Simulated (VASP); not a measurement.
# LiMg2 (R32) in VASP: notebook

The runs below take LiMg2 through single point, with r2SCAN.

All numbers are computed with VASP 6.6.1; they aren't measurements. Logs are shortened: lines on timing, memory, paths and dates and some standing lists are left out, and cuts for length are marked.

**1. The cell of the first run**

Symmetry: R32, No. 155, trigonal system. Conventional cell: a = 5.422 Å, b = 5.422 Å, c = 15.151 Å, α = 90.00°, β = 90.00°, γ = 120.00°. Within 4.1 Å of Li (site symmetry 3) lie 9 Mg at 3.09 to 3.13 Å and 3 Li at 3.13 Å. Mg (site symmetry 2) has 4 Li at 3.09 to 3.12 Å and 8 Mg at 3.10 to 3.14 Å within 4.1 Å. Mg (site symmetry 32) has 6 Mg at 3.11 Å and 6 Li at 3.13 Å within 4.1 Å.

**2. Single point, r2SCAN**

POSCAR

```
LiMg2
1.0
    5.9419770000      0.0000000000      0.0000000000
    3.4680394362      4.8249137959      0.0000000000
    3.4680394362      1.7782106369      4.4852826074
Li Mg
2 4
Direct
    0.8337670000      0.8337670000      0.8337670000
    0.1662330000      0.1662330000      0.1662330000
    0.3304150000      0.0000000000      0.6695850000
    1.0000000000      0.6695850000      0.3304150000
    0.5000000000      0.5000000000      0.5000000000
    0.6695850000      0.3304150000      0.0000000000
```

INCAR.step1

```
PREC = Accurate
ENCUT = 830
ISMEAR = -1
SIGMA = 0.1
LREAL = F
LASPH = T
NELM = 120
NBANDS = 16
GGA = PE
ALGO = Normal
EDIFF = 1E-5
LWAVE = T
LCHARG = F
GGA_COMPAT = F
```

INCAR.step2

```
PREC = Accurate
ENCUT = 830
EDIFF = 1E-6
ISMEAR = -1
SIGMA = 0.1
LREAL = F
LASPH = T
NELM = 120
ALGO = Normal
ISIF = 2
LWAVE = F
LCHARG = F
METAGGA = R2SCAN
LMIXTAU = T
NBANDS = 16
ISTART = 1
GGA_COMPAT = F
```

KPOINTS

```
Automatic mesh
0
Gamma
  2 2 2
```

Potentials or basis: VASP PAW PBE potentials, release 64 (Li_sv, Mg).

The run is started by

```console
$ cat potpaw_PBE.64/Li_sv/POTCAR potpaw_PBE.64/Mg/POTCAR > POTCAR
$ cp INCAR.step1 INCAR
$ mpirun -np 1 vasp_std > vasp.out
$ cp INCAR.step2 INCAR
$ mpirun -np 1 vasp_std > vasp.out
```

OUTCAR:

```text
PREC = Accurate
   ENCUT = 830
   EDIFF = 1E-6
   ISMEAR = -1
   LREAL = F
   LASPH = T
   NELM = 120
   ISIF = 2
   METAGGA = R2SCAN
   ISTART = 1

 ion  position               nearest neighbor table
   1  0.834  0.834  0.834-   4 3.09   3 3.09   6 3.09   4 3.12   3 3.12   6 3.12   5 3.13   5 3.13
                             5 3.13
   2  0.166  0.166  0.166-   3 3.09   6 3.09   4 3.09   3 3.12   6 3.12   4 3.12   5 3.13   5 3.13
                             5 3.13
   3  0.330  0.000  0.670-   2 3.09   1 3.09   4 3.10   6 3.10   5 3.11   5 3.11   2 3.12   1 3.12
                             6 3.14   4 3.14   4 3.14   6 3.14
   4  0.000  0.670  0.330-   1 3.09   2 3.09   3 3.10   6 3.10   5 3.11   5 3.11   1 3.12   2 3.12
                             6 3.14   3 3.14   6 3.14   3 3.14
   5  0.500  0.500  0.500-   6 3.11   6 3.11   4 3.11   4 3.11   3 3.11   3 3.11   1 3.13   2 3.13
                             1 3.13   2 3.13   1 3.13   2 3.13
   6  0.670  0.330  0.000-   2 3.09   1 3.09   3 3.10   4 3.10   5 3.11   5 3.11   2 3.12   1 3.12
                             3 3.14   4 3.14   4 3.14   3 3.14

  LATTYP: Found a trigonal (rhomboedric) cell.
 ALAT       =     5.9419770000
 COS(alpha) =     0.5836507674

  Lattice vectors:

 A1 = (   5.9419770000,   0.0000000000,   0.0000000000)
 A2 = (   3.4680394362,   4.8249137959,   0.0000000000)
 A3 = (   3.4680394362,   1.7782106369,   4.4852826074)

Analysis of symmetry for initial positions (statically):
=====================================================================
 Subroutine PRICEL returns:
 Original cell was already a primitive cell.

 Routine SETGRP: Setting up the symmetry group for a
 trigonal (rhombohedral) supercell.

 Subroutine GETGRP returns: Found  6 space group operations
 (whereof  6 operations were pure point group operations)
 out of a pool of 12 trial point group operations.

The static configuration has the point symmetry D_3 .

Analysis of symmetry for dynamics (positions and initial velocities):
=====================================================================
 Subroutine PRICEL returns:
 Original cell was already a primitive cell.

 Routine SETGRP: Setting up the symmetry group for a
 trigonal (rhombohedral) supercell.

 Subroutine GETGRP returns: Found  6 space group operations
 (whereof  6 operations were pure point group operations)
 out of a pool of 12 trial point group operations.

The dynamic configuration has the point symmetry D_3 .

 Subroutine INISYM returns: Found  6 space group operations
 (whereof  6 operations are pure point group operations),
 and found     1 'primitive' translations

----------------------------------------------------------------------------------------

                                     Primitive cell

  volume of cell :     128.5909

  direct lattice vectors                    reciprocal lattice vectors
     5.941977000  0.000000000  0.000000000     0.168294155 -0.120966051 -0.082168211
     3.468039436  4.824913796  0.000000000     0.000000000  0.207257589 -0.082168211
     3.468039436  1.778210637  4.485282607     0.000000000  0.000000000  0.222951392

  length of vectors
     5.941977000  5.941977000  5.941977000     0.222951392  0.222951392  0.222951392

  position of ions in fractional coordinates (direct lattice)
     0.833767000  0.833767000  0.833767000
     0.166233000  0.166233000  0.166233000
     0.330415000  0.000000000  0.669585000
     1.000000000  0.669585000  0.330415000
     0.500000000  0.500000000  0.500000000
     0.669585000  0.330415000  0.000000000

  ion indices of the primitive-cell ions
   primitive index   ion index
                 1           1
                 2           2
                 3           3
                 4           4
                 5           5
                 6           6

----------------------------------------------------------------------------------------

 KPOINTS: Automatic mesh

Automatic generation of k-mesh.
 Grid dimensions read from file:
 generate k-points for:    2    2    2

 Generating k-lattice:

  Cartesian coordinates                     Fractional coordinates (reciprocal lattice)
     0.084147078 -0.060483025 -0.041084106     0.500000000 -0.000000000  0.000000000
     0.000000000  0.103628794 -0.041084106     0.000000000  0.500000000  0.000000000
     0.000000000  0.000000000  0.111475696     0.000000000  0.000000000  0.500000000

  Length of vectors
     0.111475696  0.111475696  0.111475696

  Shift w.r.t. Gamma in fractional coordinates (k-lattice)
     0.000000000  0.000000000  0.000000000

 Subroutine IBZKPT returns following result:
 ===========================================

 Found      4 irreducible k-points:

 Following reciprocal coordinates:
            Coordinates               Weight
  0.000000  0.000000  0.000000      1.000000
  0.500000 -0.000000  0.000000      3.000000
  0.500000  0.500000  0.000000      3.000000
  0.500000  0.500000  0.500000      1.000000
   k-points           NKPTS =      4   k-points in BZ     NKDIM =      4   number of bands    NBANDS=     16
   number of dos      NEDOS =    301   number of ions     NIONS =      6
   total plane-waves  NPLWV = 175616
   dimension x,y,z NGX =    56 NGY =   56 NGZ =   56
   dimension x,y,z NGXF=   112 NGYF=  112 NGZF=  112
   ions per type =               2   4
   NGX,Y,Z   is equivalent  to a cutoff of  15.67, 15.67, 15.67 a.u.
   NGXF,Y,Z  is equivalent  to a cutoff of  31.34, 31.34, 31.34 a.u.
 SYSTEM =  unknown system
   PREC   = accura    normal or accurate (medium, high low for compatibility)
   ISTART =      1    job   : 0-new  1-cont  2-samecut
   ICHARG =      0    charge: 1-file 2-atom 10-const
   ISPIN  =      1    spin polarized calculation?
   LNONCOLLINEAR =      F non collinear calculations
   LSORBIT =      F    spin-orbit coupling
   LASPH  =      T    aspherical Exc in radial PAW
   ENCUT  =  830.0 eV  61.00 Ry    7.81 a.u.  13.96 13.96 13.96*2*pi/ulx,y,z
   NELM   =    120;   NELMIN=  2; NELMDL=  0     # of ELM steps
   EDIFF  = 0.1E-05   stopping-criterion for ELM
   LREAL  =      F    real-space projection
   EDIFFG = 0.1E-04   stopping-criterion for IOM
   NSW    =      0    number of steps for IOM
   IBRION =     -1    ionic relax: 0-MD 1-quasi-New 2-CG
   NFREE  =      0    steps in history (QN), initial steepest desc. (CG)
   ISIF   =      2    stress and relaxation
   ISYM   =      2    0-nonsym 1-usesym 2-fastsym
   POTIM  = 0.5000    time-step for ionic-motion
   TEBEG  =    0.0;   TEEND  =   0.0 temperature during run
   PSTRESS=    0.0 pullay stress
   NELECT =      14.0000    total number of electrons
   NUPDOWN=      -1.0000    fix difference up-down
   EMIN   =  10.00;   EMAX   =-10.00  energy-range for DOS
   EFERMI =   0.00;   METHOD = LEGACY
   ISMEAR =    -1;   SIGMA  =   0.10  broadening in eV -4-tet -1-fermi 0-gaus
   EFERMI_NEDOS =   21; number of points for ismear=-14 and -15
   IALGO  =     38    algorithm
   IMIX   =      4    mixing-type and parameters
     AMIX     =   0.40;   BMIX     =  1.00
     AMIX_MAG =   1.60;   BMIX_MAG =  1.00
  volume/ion in A,a.u.               =      21.43       144.63
  Fermi-wavevector in a.u.,A,eV,Ry     =   0.781713  1.477224  8.314185  0.611075
  Thomas-Fermi vector in A             =   1.885288
   LORBIT       =      0    0 simple, 1 ext, 2 COOP (PROOUT), +10 PAW based schemes
   METAGGA = R2SCAN    functional components
   LHFCALC =     F    Hartree Fock is set to
   AEXX    =    0.0000 exact exchange contribution
   IVDW    =     0    specifies the selected vdW correction
   LEPSILON=     F    determine dielectric tensor
   LRPA    =     F    only Hartree local field effects (RPA)
 non-spin polarized calculation
  energy-cutoff  :      830.00
  volume of cell :      128.59
 maximum number of plane-waves:      7038
 NGX is ok and might be reduce to    56
   NGX = 27   NGY = 27   NGZ = 27

 number of electron      14.0000001 magnetization

 Free energy of the ion-electron system (eV)
  ---------------------------------------------------
  ext. energy  EPLUGINS =         0.00000000
  ---------------------------------------------------
  free energy    TOTEN  =       -20.75583285 eV

  energy without entropy =      -20.64385277  energy(sigma->0) =      -20.69984281

 E-fermi :   1.9357     XC(G=0):  -8.6693

 val. band max:        1.8410685617   @ k =   0.5000  -0.0000   0.0000
 cond. band min:       2.0542305825   @ k =   0.5000   0.5000   0.5000
 fundamental gap:      0.2131620208
 Fermi energy:         1.9357136950

 k-point     1 :       0.0000    0.0000    0.0000
  band No.  band energies     occupation
      1     -45.7449      2.00000
      2     -45.7373      2.00000
      3      -4.5389      2.00000
      4       0.7976      1.99998
      5       2.0682      0.42007
      6       2.5225      0.00564
[... 8 lines left out ...]
     15       5.4682      0.00000
     16       6.0080      0.00000

 k-point     2 :       0.5000   -0.0000    0.0000
  band No.  band energies     occupation
      1     -45.7423      2.00000
      2     -45.7398      2.00000
      3      -2.9103      2.00000
      4      -2.4209      2.00000
      5       1.0438      1.99973
      6       1.2008      1.99871
[... 8 lines left out ...]
     15       8.3877      0.00000
     16       8.4624      0.00000

 k-point     3 :       0.5000    0.5000    0.0000
  band No.  band energies     occupation
      1     -45.7423      2.00000
      2     -45.7398      2.00000
      3      -2.4341      2.00000
      4      -2.1321      2.00000
      5      -0.3411      2.00000
      6       0.3776      2.00000
[... 8 lines left out ...]
     15       7.6526      0.00000
     16       7.9862      0.00000

 k-point     4 :       0.5000    0.5000    0.5000
  band No.  band energies     occupation
      1     -45.7449      2.00000
      2     -45.7373      2.00000
      3      -3.6768      2.00000
      4      -2.2441      2.00000
      5       2.0542      0.46825
      6       2.0542      0.46825
[... 8 lines left out ...]
     15       6.7622      0.00000
     16       7.0630      0.00000

------------------------ aborting loop because EDIFF is reached ----------------------------------------

  FORCE on cell =-STRESS in cart. coord.  units (eV):
  Direction    XX          YY          ZZ          XY          YZ          ZX
  --------------------------------------------------------------------------------------
  -------------------------------------------------------------------------------------
  Total        2.1801239     -0.6170527     -1.1544040      1.9457875      0.6776960      1.3217087
  in kB       27.1632309     -7.6881611    -14.3832841     24.2435194      8.4437462     16.4678156
  external PRESSURE =       1.6972619 kB  Pullay stress =       0.0000000 kB

 VOLUME and BASIS-vectors are now :
 -----------------------------------------------------------------------------
  energy-cutoff  :      830.00
  volume of cell :      128.59
      direct lattice vectors                 reciprocal lattice vectors
     5.941977000  0.000000000  0.000000000     0.168294155 -0.120966051 -0.082168211
     3.468039436  4.824913796  0.000000000     0.000000000  0.207257589 -0.082168211
     3.468039436  1.778210637  4.485282607     0.000000000  0.000000000  0.222951392

 POSITION                                       TOTAL-FORCE (eV/Angst)
 -----------------------------------------------------------------------------------
     10.73730      5.50547      3.73968        -0.025227     -0.012935     -0.008786
      2.14076      1.09766      0.74560         0.025227      0.012935      0.008786
      4.28547      1.19066      3.00328         0.044105     -0.031702     -0.079963
      3.46804      3.81824      1.48200        -0.000000     -0.054316      0.079963
      6.43903      3.30156      2.24264        -0.000000      0.000000      0.000000
      5.12455      1.59422      0.00000        -0.044105      0.086018      0.000000
 -----------------------------------------------------------------------------------
    total drift:                                0.000000     -0.000000      0.000000

  FREE ENERGIE OF THE ION-ELECTRON SYSTEM (eV)
  ---------------------------------------------------
  free  energy   TOTEN  =       -20.7558328516 eV

  energy  without entropy=      -20.6438527701  energy(sigma->0) =      -20.69984281
```

It used 150 s of CPU time on 1 thread of Intel Xeon 8259CL, on a shared host.

Results:

- Free energy: -20.7558 eV
- Pressure: 0.2 GPa
- Largest force: 0.097 eV/Å
- Band gap on the k mesh: zero (bands 7 and 8 overlap by 1.50 eV)

Forces on the atoms (eV/Å):
```
Li  -0.025 -0.013 -0.009
Li   0.025  0.013  0.009
Mg   0.044 -0.032 -0.080
Mg   0.000 -0.054  0.080
Mg   0.000  0.000  0.000
Mg  -0.044  0.086  0.000
```

Levels at points of the mesh, in eV from the Fermi level:
| k point | band 2 | band 3 | band 4 | band 5 | band 6 | band 7 | band 8 | band 9 | band 10 | band 11 |
| --- | --- | --- | --- | --- | --- | --- | --- | --- | --- | --- |
| (0.00, 0.00, 0.00) | -47.67 | -6.47 | -1.14 | 0.13 | 0.59 | 0.59 | 0.64 | 0.75 | 1.07 | 1.07 |
| (0.50, 0.00, 0.00) | -47.68 | -4.85 | -4.36 | -0.89 | -0.73 | -0.43 | -0.09 | 0.28 | 1.83 | 3.10 |
| (0.50, 0.50, 0.00) | -47.68 | -4.37 | -4.07 | -2.28 | -1.56 | -1.56 | -0.91 | 3.73 | 4.34 | 4.64 |
| (0.50, 0.50, 0.50) | -47.67 | -5.61 | -4.18 | 0.12 | 0.12 | 0.36 | 0.65 | 0.65 | 0.67 | 4.18 |

Caveat: the k points lie up to 0.70 Å⁻¹ apart, too coarse for converged energies and pressures of a metal; the PAW data sets were made with another functional, which shifts forces and pressure a little.

(Part 1 of 2 ends here.)

The gap in the log of VASP goes by the Fermi energy; the results here count the filled bands.